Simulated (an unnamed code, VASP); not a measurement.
# In2O3 (partly crystallised In2O3) in two plane-wave programs

Wanted: the spread between two codes on one cell, functional and k mesh. Of the first pair: The cell is taken from a series of runs on this material, whose earlier steps may have relaxed, scaled, displaced or heated it; both programs get it as it stands.

Method: plane waves, with VASP 6.6.1 beside it; PBE, in the unnamed code.

**1. The starting structure**

The cell holds 100 atoms: 40 In and 60 O. Cell: a = 11.142 Å, b = 11.142 Å, c = 11.142 Å, α = 90.0°, β = 90.0°, γ = 90.0°. As first built, before any earlier steps moved the atoms or strained the cell (in the runner's words): 100 atoms (40 Sc, 60 O) placed at random at 3.63 g/cm^3, melted at 5000 K for 10 ps at fixed volume with the Morse and Coulomb pair potential with partial charges (Pedone, Malavasi, Menziani, Cormack and Segre, J. Phys. Chem. B 110, 11780 (2006)). Quenched from 5000 K to 300 K at 20 K/ps and fixed volume, held 10 ps at zero pressure, then minimised at fixed cell. Then Sc was replaced by In and the cell scaled by 1.038 (the potential has no terms for the new elements, so the cell is a start for a DFT relaxation).

**2. VASP: single point, PBE, pair 1**

With cell and atoms fixed, the geometry can't cause a difference; cores, projectors, grids and the points listed under the comparison can.

Lines of VASP's logs that name or quote its potential files are left out.

INCAR

```
SYSTEM = In2O3
PREC = Accurate
ENCUT = 520
EDIFF = 1E-06
NELM = 120
ISMEAR = 0
SIGMA = 0.025
LREAL = Auto
ALGO = Normal
GGA = PE
NBANDS = 512
LORBIT = 11
LWAVE = .FALSE.
LCHARG = .FALSE.
ISIF = 2
LASPH = .TRUE.
GGA_COMPAT = .FALSE.
EFERMI = MIDGAP
NCORE = 2
```

POSCAR

```
In2O3
1.0
   11.1418200000      0.0000000000      0.0000000000
    0.0000000000     11.1418200000      0.0000000000
    0.0000000000      0.0000000000     11.1418200000
In O
40 60
Direct
    0.6980900000      0.7365000000      0.6325600000
    0.8889100000      0.7156300000      0.3526200000
    0.1294100000      0.7009800000      0.1863400000
    0.9818700000      0.4458700000      0.0714400000
    0.0510400000      0.2085200000      0.5840300000
    0.7830500000      0.2365000000      0.9727300000
    0.8955100000      0.4479200000      0.7947400000
    0.1979700000      0.2115100000      0.1327600000
    0.2361400000      0.4717700000      0.7388500000
    0.5624900000      0.4878300000      0.8567800000
    0.4871700000      0.2434500000      0.1426300000
    0.1234800000      0.9595900000      0.4220100000
    0.3186600000      0.4736300000      0.0312800000
    0.0426400000      0.9555600000      0.1452000000
    0.5725800000      0.2533600000      0.4094600000
    0.8188600000      0.4743200000      0.5306900000
    0.3145900000      0.2149100000      0.4650000000
    0.2116200000      0.9512500000      0.6913700000
    0.7116600000      0.9968300000      0.1909600000
    0.0639100000      0.4603300000      0.3562300000
    0.2834600000      0.7116800000      0.4730100000
    0.3964300000      0.4998300000      0.2951900000
    0.8133900000      0.7329700000      0.9639200000
    0.7356100000      0.4762000000      0.2381700000
    0.7870000000      0.9942400000      0.4677900000
    0.6226700000      0.9889100000      0.9219700000
    0.4042700000      0.7369400000      0.7968200000
    0.2854400000      0.9541800000      0.9686200000
    0.3887800000      0.2323700000      0.8529800000
    0.4816300000      0.5026200000      0.5723400000
[... 64 atom lines left out ...]
    0.7144200000      0.1330200000      0.3473100000
    0.2338300000      0.3095800000      0.9549300000
    0.5271500000      0.8826900000      0.2241900000
    0.3209900000      0.3564200000      0.1860900000
    0.2338800000      0.8569100000      0.1256500000
    0.7769800000      0.8691100000      0.3209900000
```

KPOINTS

```
Automatic mesh
0
Gamma
1 1 1
0 0 0
```

The projector-augmented-wave data sets are In_d and O (PBE family, release 64).

Run with:

```
> mpirun -np 8 vasp_gam
```

Numbers of over 12 decimals in the logs are rounded to 6 here.

What it wrote:

```text
[banner, memory and clock lines left out]
running    8 mpi-ranks, on    1 nodes
[...]
LDA part: xc-table for (Slater+PW92), standard interpolation
 POSCAR, INCAR and KPOINTS ok, starting setup
[...]
entering main loop
       N       E                     dE             d eps       ncg     rms          rms(c)
DAV:   1     0.218080133690E+05    0.21808E+05   -0.37258E+05  1024   0.279E+03
DAV:   2     0.594219215958E+04   -0.15866E+05   -0.15330E+05  1024   0.875E+02
DAV:   3     0.518413764773E+03   -0.54238E+04   -0.51428E+04  1024   0.391E+02
DAV:   4    -0.582658968637E+03   -0.11011E+04   -0.10573E+04  1400   0.172E+02
[...]
DAV:  17    -0.544570080037E+03   -0.47566E-05   -0.26388E-05  1176   0.172E-02    0.733E-03
DAV:  18    -0.544570083008E+03   -0.29710E-05   -0.12076E-05  1344   0.143E-02    0.779E-03
DAV:  19    -0.544570082850E+03    0.15822E-06   -0.79758E-07   608   0.368E-03
   1 F= -.54457008E+03 E0= -.54457008E+03  d E =-.590731E-20
```

OUTCAR, selected parts (step 2):

```text
  FREE ENERGIE OF THE ION-ELECTRON SYSTEM (eV)
  ---------------------------------------------------
  free  energy   TOTEN  =      -544.5700828499 eV

  energy  without entropy=     -544.5700828499  energy(sigma->0) =     -544.57008285
```

The run ends at a pressure of -1.50 GPa, with forces up to 0.99 eV/Å.

**3. The unnamed code: single point, PBE, pair 1**

The unnamed code runs on its default PAW (the set named soft_2) files.

The same cell, functional, mesh and smearing now go to the unnamed code, which takes its cutoff from its data sets.

input.yaml

```yaml
crystal:
  lattice:
    - [11.14182, 0.0, 0.0]
    - [0.0, 11.14182, 0.0]
    - [0.0, 0.0, 11.14182]
  atoms:
    - { symbol: In, position: [0.69809, 0.7365, 0.63256] }
    - { symbol: In, position: [0.88891, 0.71563, 0.35262] }
    - { symbol: In, position: [0.12941, 0.70098, 0.18634] }
    - { symbol: In, position: [0.98187, 0.44587, 0.07144] }
    - { symbol: In, position: [0.05104, 0.20852, 0.58403] }
    - { symbol: In, position: [0.78305, 0.2365, 0.97273] }
    - { symbol: In, position: [0.89551, 0.44792, 0.79474] }
    - { symbol: In, position: [0.19797, 0.21151, 0.13276] }
    - { symbol: In, position: [0.23614, 0.47177, 0.73885] }
    - { symbol: In, position: [0.56249, 0.48783, 0.85678] }
    - { symbol: In, position: [0.48717, 0.24345, 0.14263] }
    - { symbol: In, position: [0.12348, 0.95959, 0.42201] }
    - { symbol: In, position: [0.31866, 0.47363, 0.03128] }
    - { symbol: In, position: [0.04264, 0.95556, 0.1452] }
    - { symbol: In, position: [0.57258, 0.25336, 0.40946] }
    - { symbol: In, position: [0.81886, 0.47432, 0.53069] }
    - { symbol: In, position: [0.31459, 0.21491, 0.465] }
    - { symbol: In, position: [0.21162, 0.95125, 0.69137] }
    - { symbol: In, position: [0.71166, 0.99683, 0.19096] }
    - { symbol: In, position: [0.06391, 0.46033, 0.35623] }
    - { symbol: In, position: [0.28346, 0.71168, 0.47301] }
    - { symbol: In, position: [0.39643, 0.49983, 0.29519] }
    - { symbol: In, position: [0.81339, 0.73297, 0.96392] }
    - { symbol: In, position: [0.73561, 0.4762, 0.23817] }
    - { symbol: In, position: [0.787, 0.99424, 0.46779] }
    - { symbol: In, position: [0.62267, 0.98891, 0.92197] }
    - { symbol: In, position: [0.40427, 0.73694, 0.79682] }
    - { symbol: In, position: [0.28544, 0.95418, 0.96862] }
    - { symbol: In, position: [0.38878, 0.23237, 0.85298] }
    - { symbol: In, position: [0.48163, 0.50262, 0.57234] }
[... 64 atom lines left out ...]
    - { symbol: O, position: [0.71442, 0.13302, 0.34731] }
    - { symbol: O, position: [0.23383, 0.30958, 0.95493] }
    - { symbol: O, position: [0.52715, 0.88269, 0.22419] }
    - { symbol: O, position: [0.32099, 0.35642, 0.18609] }
    - { symbol: O, position: [0.23388, 0.85691, 0.12565] }
    - { symbol: O, position: [0.77698, 0.86911, 0.32099] }
kpoints:
  mp_grid: { grid: [1, 1, 1] }
hamiltonian:
  xc: pbe
scf:
  occupations: { method: gaussian, width: 0.025 }
output:
  forces: true
```

Run with:

```
> dft run input.yaml --threads 4 --pin off --max-ram 8192MiB --backend cpu --events-out ev --progress --plain --runs-dir out
```

What it wrote:

```text
Engine: dft, aarch64-unknown-linux-gnu
Pseudopotentials: kind: paw
Pseudopotential: In, paw, valence charge 13, recommended cutoff 420 eV (normal), In.paw
Pseudopotential: O, paw, valence charge 6, recommended cutoff 420 eV (normal), O.paw
Functional definition: PBE
  parameter kappa = 0.804
  parameter beta = 0.066725
  exchange = pbe_x(kappa = kappa, mu = beta*pi^2/3)
  correlation = pbe_c(beta = beta)
Crystal: 100 atoms, lattice volume = 1383.147 Å³
Basis set: ecut = 420 eV, 27081 PW (Γ), exchange–correlation on 150×150×150 points (8 copies of the dense FFT grid, shifted against one another)
Bands: 540, of which v1, the nominal top of the filled ones, is band 440 counted from 1 (439 counted from 0)
Symmetry: 1 space group operations
Space group: P1 (ITA 1), of the structure as read, at distance tolerance 1.1e-4 Å
k-points: 1
Non-local potential: In, projectors of the file, l = 0: 2, l = 1: 2, l = 2: 2, l = 3: 2
Non-local potential: O, projectors of the file, l = 0: 2, l = 1: 2, l = 2: 1
PAW form: soft (Blöchl's): semilocal exchange-correlation on the pseudo side does not see the compensation charge
PAW one-centre angular grid: In, 590 points (default); XC on 64 Gauss nodes
PAW one-centre angular grid: O, 110 points (default); XC on 64 Gauss nodes
Initial density: superposition of atomic densities (neutral atoms: chi_scale 0, normalization atom), corrected by the library's trained network
Initial wavefunctions: pseudopotential atomic-orbital guess
Functional: x = pbe(κ = 0.804, μ = 0.219515), c = pbe(β = 0.066725)
SCF iter   1: F=—  HF=-257954.340008 eV  |F-HF|=—  |Δ(HF+E_count)|=         —  Δρ=2.11e-3  dr2=7.51e-2  ethr=1.77e-3  ⟨swp⟩=6.0  Hψ=1988  notcnv=0  defer=1
preconditioner: auto → Resta (q_TF=auto, 2.530 Å⁻¹)  ε∞=4.6  [insulator: Δε(μ)=0.371 eV  Ē_g=15.697 eV  σ=0.025 eV  W_gap=1.00  n_scr=388 (ndim 8)  ℏωp=29.6 eV  f_vac=0.050  D(μ)=0.00/eV (n_scr^D=0)  ε∞_Penn≈4.6]
SCF iter   2: F=—  HF=-257954.331939 eV  |F-HF|=—  |Δ(HF+E_count)|=   8.07e-3  Δρ=1.22e-3  dr2=1.56e-2  ethr=8.53e-6  ⟨swp⟩=2.0  Hψ=1068  notcnv=0  defer=93
SCF iter   3: F=—  HF=-257954.332005 eV  |F-HF|=—  |Δ(HF+E_count)|=   6.59e-5  Δρ=5.38e-4  dr2=5.41e-3  ethr=1.77e-6  ⟨swp⟩=2.0  Hψ=848  notcnv=0  defer=63
automatic band count: iteration 3 solves 510 bands in place of 540: the levels show a gap, and the empty bands left out lie too high to hold charge; the band table lists the bands solved (type scf.n_extra_bands for more)
SCF iter   4: F=—  HF=-257954.331982 eV  |F-HF|=—  |Δ(HF+E_count)|=   2.23e-5  Δρ=1.63e-4  dr2=3.84e-4  ethr=6.15e-7  ⟨swp⟩=2.0  Hψ=627  notcnv=0  defer=63
SCF iter   5: F=—  HF=-257954.331973 eV  |F-HF|=—  |Δ(HF+E_count)|=   9.23e-6  Δρ=9.49e-5  dr2=1.20e-4  ethr=4.37e-8  ⟨swp⟩=2.0  Hψ=864  notcnv=0  defer=63
SCF iter   6: F=—  HF=-257954.331995 eV  |F-HF|=—  |Δ(HF+E_count)|=   2.17e-5  Δρ=3.21e-5  dr2=1.59e-5  ethr=1.37e-8  ⟨swp⟩=2.0  Hψ=881  notcnv=0  defer=63
SCF iter   7: F=—  HF=-257954.329710 eV  |F-HF|=—  |Δ(HF+E_count)|=   2.29e-3  Δρ=1.69e-5  dr2=3.94e-6  ethr=1.81e-9  ⟨swp⟩=2.0  Hψ=884  notcnv=0  defer=63
SCF iter   8: F=—  HF=-257954.329711 eV  |F-HF|=—  |Δ(HF+E_count)|=   1.07e-6  Δρ=5.75e-6  dr2=5.25e-7  ethr=4.48e-10  ⟨swp⟩=2.0  Hψ=850  notcnv=0  defer=63
SCF iter   9: F=—  HF=-257954.329711 eV  |F-HF|=—  |Δ(HF+E_count)|=   4.55e-7  Δρ=4.77e-6  dr2=2.95e-7  ethr=1.14e-11  ⟨swp⟩=4.0  Hψ=1574  notcnv=0
SCF iter  10: F=-257954.329711 eV  HF=-257954.329711 eV  |F-HF|=1.82e-8  |Δ(HF+E_count)|=   1.38e-8  Δρ=1.06e-6  dr2=1.64e-8  ethr=1.14e-11  ⟨swp⟩=2.0  Hψ=1791  notcnv=0
SCF 1 converged in 10 iterations: F = -257954.329711 eV  dr2 = 1.64e-8
  greatest PAW one-centre occupation: 0.990 electrons in one spin orbital (limit 2), on the In atom at site 15 (counted from 0), in its partial waves of l = 2
SCF converged after 10 iterations
Free energy (F): -257954.329711 eV
Harris-Foulkes:  -257954.329711 eV  (|F-HF|=1.82e-8)
Internal energy: -257954.329711 eV  (E = F + TS)
E sigma→0 (E₀):  -257954.329711 eV
Fermi energy:    8.250085 eV
--- Per-component energies (eV) ---
  E_band       = -753.097553
  E_kinetic    = 20234.523157
  E_local      = -64070.551582  (includes V_loc(G=0)·N_el)
  E_nonlocal   = 17725.127171
  E_hartree    = 24745.858669
  E_xc         = -12949.985986
  E_vxc        = -9520.484290  (∫ρ·V_xc dr)
  E_paw        = -175903.361115  (= ΣΔE_a)
  E_vpaw       = -14613.567509  (= ΣTr[D̂ρ^β])
  E_aug_tail   = 0.144956  (compensation charges beyond the density's cutoff)
  E_ewald      = -67736.084981
  E_smearing   = -0.000000  (= −TS)
  E_closure    = -0.000000  (closes the sum)
  Σ components = -257954.329711   (vs F -257954.329711, Δ=0.00e0)
--- Forces (eV/Å), atoms counted from 1 ---
  atom   1  In     0.01536657     0.13460796     0.03298822
  atom   2  In    -0.04209092    -0.21134905     0.22956499
  atom   3  In     0.57586628    -0.29802811     0.02602274
  atom   4  In     0.14989430    -0.08265645     0.04121490
  atom   5  In    -0.71796263     0.62523123    -0.29000786
  atom   6  In     0.01423031    -0.26980095    -0.06438834
  atom   7  In     0.29246216    -0.24309547    -0.43970352
  atom   8  In    -0.00607480    -0.14826528     0.05421101
  atom   9  In    -0.29175453    -0.18452684    -0.23815916
  atom  10  In     0.18777202     0.04548044     0.29247387
  atom  11  In     0.07107075     0.07981790    -0.31984047
  atom  12  In    -0.18807711    -0.06796250    -0.34614035
  atom  13  In     0.09935386     0.23079299     0.02590378
  atom  14  In    -0.05120833     0.48356878    -0.26464336
  atom  15  In     0.92688976    -0.15888564    -0.07587343
  atom  16  In     0.12439994    -0.23428411     0.01358587
  atom  17  In    -0.32211042     0.10764801    -0.23354794
  atom  18  In     0.07488312    -0.30257306     0.31946798
  atom  19  In     0.08867424     0.32874359     0.33672836
  atom  20  In     0.18193197    -0.04339544     0.32161791
  atom  21  In     0.01590134     0.28662688    -0.10602024
  atom  22  In     0.27239655     0.25980534    -0.41357132
  atom  23  In    -0.29734325    -0.08420814    -0.20846080
  atom  24  In    -0.30035424     0.20645230    -0.21463544
[...]
atom  93  O      0.41124050     0.02129930     0.05772002
  atom  94  O      0.07901155     0.23095711    -0.01302994
  atom  95  O      0.20690223    -0.03067129    -0.31525472
  atom  96  O     -0.02607868    -0.19612141    -0.15277652
  atom  97  O      0.42769471    -0.05392767    -0.16552512
  atom  98  O      0.09030578    -0.14365877     0.09832356
  atom  99  O     -0.15845225     0.18849147     0.19257069
  atom 100  O     -0.10852111    -0.10480369    -0.07775109
  max |Σ_I F_I| component: 2.23e-5 eV/Å
```

Run time: 26 s. Hardware: 4 threads of Arm Neoverse V1, shared host; peak memory 2.1 GiB.

Reading the cycles: dr2 is the Hartree energy of the density residual (eV), the measure of convergence; HF is the Harris–Foulkes estimate of the energy, which meets the free energy F at convergence.

**4. Comparison**

Known differences besides the potentials themselves: the cutoff is 420 eV in the unnamed code and 520 eV in VASP (PREC = Accurate, projectors in real space). Total energies have different zeros and are not compared.

Both answers:

```csv
quantity,unnamed code,VASP,difference
gap on the k mesh (eV),0.340,0.328,+0.012
```

Forces on 10 of the 100 atoms, those with the largest forces and the largest differences (eV/Å; atoms numbered as in POSCAR):

```csv
atom,"unnamed code x, y, z","VASP x, y, z"
In3,"0.576, -0.298, 0.026","0.573, -0.313, 0.013"
In5,"-0.718, 0.625, -0.290","-0.730, 0.599, -0.290"
In7,"0.292, -0.243, -0.440","0.303, -0.241, -0.435"
In12,"-0.188, -0.068, -0.346","-0.232, -0.057, -0.351"
In15,"0.927, -0.159, -0.076","0.940, -0.150, -0.071"
In24,"-0.300, 0.206, -0.215","-0.295, 0.242, -0.204"
In34,"-0.222, -0.355, 0.111","-0.216, -0.324, 0.127"
In38,"0.925, 0.153, -0.051","0.930, 0.160, -0.039"
In39,"-0.712, -0.617, -0.289","-0.721, -0.596, -0.292"
In40,"0.568, 0.328, 0.017","0.570, 0.323, 0.013"
```

The forces differ by 12 meV/Å r.m.s., which is 5.3 % of the r.m.s. force of 0.224 eV/Å (both taken over all components). A gap on the mesh is an upper bound, since the band edges may lie between its points.

**5. The unnamed code: relaxation, PBE**

The two programs are compared at the cell with which this relaxation starts, whose forces are those of its first step. This pair takes another composition, In13O20, with 99 atoms.

The structure compared here is the start of the unnamed-code relaxation; VASP solves that cell, so the two are compared at the walk's first step.

input.yaml

```yaml
crystal:
  lattice:
    - [11.14182, 0.0, 0.0]
    - [0.0, 11.14182, 0.0]
    - [0.0, 0.0, 11.14182]
  atoms:
    - { symbol: In, position: [0.69912, 0.74202, 0.63724] }
    - { symbol: In, position: [0.87966, 0.7074, 0.33311] }
[... 1 atom line left out ...]
    - { symbol: In, position: [0.99246, 0.44379, 0.07488] }
    - { symbol: In, position: [0.03638, 0.21006, 0.57677] }
[... 1 atom line left out ...]
    - { symbol: In, position: [0.89872, 0.45033, 0.79708] }
[... 1 atom line left out ...]
    - { symbol: In, position: [0.56924, 0.48523, 0.86309] }
[... 2 atom lines left out ...]
    - { symbol: In, position: [0.31967, 0.4699, 0.02745] }
[... 2 atom lines left out ...]
    - { symbol: In, position: [0.81968, 0.47824, 0.52745] }
    - { symbol: In, position: [0.31171, 0.22019, 0.47087] }
[... 2 atom lines left out ...]
    - { symbol: In, position: [0.06921, 0.4629, 0.36308] }
    - { symbol: In, position: [0.29008, 0.72116, 0.47849] }
    - { symbol: In, position: [0.39871, 0.4978, 0.29707] }
[... 4 atom lines left out ...]
    - { symbol: In, position: [0.39708, 0.73245, 0.78239] }
[... 1 atom line left out ...]
    - { symbol: In, position: [0.37966, 0.24073, 0.83311] }
    - { symbol: In, position: [0.49247, 0.50434, 0.57487] }
[... 4 atom lines left out ...]
    - { symbol: In, position: [0.983, 0.70944, 0.6369] }
[... 1 atom line left out ...]
    - { symbol: In, position: [0.10529, 0.18915, 0.86059] }
    - { symbol: In, position: [0.07621, 0.70002, 0.90923] }
[... 1 atom line left out ...]
    - { symbol: In, position: [0.63953, 0.25028, 0.6912] }
    - { symbol: O, position: [0.07163, 0.57549, 0.75709] }
    - { symbol: O, position: [0.46709, 0.63661, 0.4205] }
    - { symbol: O, position: [0.48742, 0.16306, 0.56031] }
[... 3 atom lines left out ...]
    - { symbol: O, position: [0.48384, 0.37407, 0.72726] }
    - { symbol: O, position: [0.55602, 0.62996, 0.70813] }
    - { symbol: O, position: [0.40976, 0.38369, 0.45167] }
    - { symbol: O, position: [0.47663, 0.35, 0.97567] }
[... 2 atom lines left out ...]
    - { symbol: O, position: [0.82289, 0.59258, 0.68605] }
[... 2 atom lines left out ...]
    - { symbol: O, position: [0.21478, 0.81534, 0.8398] }
    - { symbol: O, position: [0.12904, 0.82079, 0.5707] }
    - { symbol: O, position: [0.42105, 0.59818, 0.13612] }
    - { symbol: O, position: [0.27364, 0.07568, 0.82081] }
[... 2 atom lines left out ...]
    - { symbol: O, position: [0.90976, 0.56444, 0.95167] }
    - { symbol: O, position: [0.02449, 0.0769, 0.7236] }
    - { symbol: O, position: [0.14274, 0.32179, 0.46207] }
    - { symbol: O, position: [0.96709, 0.31152, 0.92051] }
    - { symbol: O, position: [0.22192, 0.59287, 0.33658] }
    - { symbol: O, position: [0.38441, 0.87302, 0.65444] }
[... 2 atom lines left out ...]
    - { symbol: O, position: [0.3196, 0.60319, 0.62087] }
[... 2 atom lines left out ...]
    - { symbol: O, position: [0.65206, 0.37987, 0.54082] }
    - { symbol: O, position: [0.15206, 0.56827, 0.04084] }
[... 1 atom line left out ...]
    - { symbol: O, position: [0.92357, 0.79593, 0.81785] }
[... 1 atom line left out ...]
    - { symbol: O, position: [0.97663, 0.59814, 0.47566] }
[... 6 atom lines left out ...]
    - { symbol: O, position: [0.35717, 0.55792, 0.86085] }
    - { symbol: O, position: [0.1965, 0.08621, 0.54259] }
    - { symbol: O, position: [0.92106, 0.34995, 0.63612] }
[... 5 atom lines left out ...]
    - { symbol: O, position: [0.21699, 0.29753, 0.71744] }
[... 2 atom lines left out ...]
    - { symbol: O, position: [0.23046, 0.30019, 0.96309] }
[... 3 atom lines left out ...]
    - { symbol: O, position: [0.77363, 0.87245, 0.32082] }
kpoints:
  mp_grid: { grid: [1, 1, 1] }
hamiltonian:
  xc: pbe
scf:
  occupations: { method: gaussian, width: 0.025 }
output:
  forces: true
  eigenvalues: true
relax:
  f_tol: 0.05
  max_steps: 90
```

What it wrote:

```text
[...]
Crystal: 99 atoms, lattice volume = 1383.147 Å³
Basis set: ecut = 420 eV, 27081 PW (Γ), exchange–correlation on 150×150×150 points (8 copies of the dense FFT grid, shifted against one another)
Bands: 533, of which v1, the nominal top of the filled ones, is band 434 counted from 1 (433 counted from 0)
Symmetry: 1 space group operations
[...]
k-points: 1
[...]
SCF iter   1: F=—  HF=-252349.746102 eV  |F-HF|=—  |Δ(HF+E_count)|=         —  Δρ=1.86e-2  dr2=6.77e0  ethr=1.77e-3  ⟨swp⟩=6.0  Hψ=1957  notcnv=0  defer=5
[...]
- { symbol: O, position: [0.465634, 0.633949, 0.424825] }
    - { symbol: O, position: [0.483084, 0.162018, 0.559357] }
    - { symbol: O, position: [0.820833, 0.345309, 0.119909] }
    - { symbol: O, position: [0.988295, 0.573448, 0.225113] }
    - { symbol: O, position: [0.162735, 0.059988, 0.258703] }
    - { symbol: O, position: [0.484277, 0.375776, 0.732229] }
    - { symbol: O, position: [0.560419, 0.627406, 0.706765] }
[...]
- { symbol: O, position: [0.522488, 0.867566, 0.220241] }
    - { symbol: O, position: [0.322390, 0.356108, 0.182819] }
    - { symbol: O, position: [0.236877, 0.853090, 0.126342] }
    - { symbol: O, position: [0.772015, 0.870373, 0.320610] }
```

It took 4.4 min on 4 threads of Arm Neoverse V1, shared host; peak memory 2.2 GiB.

(Part 1 of 2 ends here.)

[Lines on the potential files, build, host, timing and source positions are cut from VASP's logs without a mark.]

[Logs are printed without paths, hosts, clocks, repeated set-up lines and the standing remarks that a program may print on its own settings, such as how far it seeks lower states.]

[Hosts, paths, dates, database ids (printed as entryN), source tags and the programs' standing remarks are cut or masked in the printed files.]

[VASP runs that did not converge can be left out without a line of their own.]
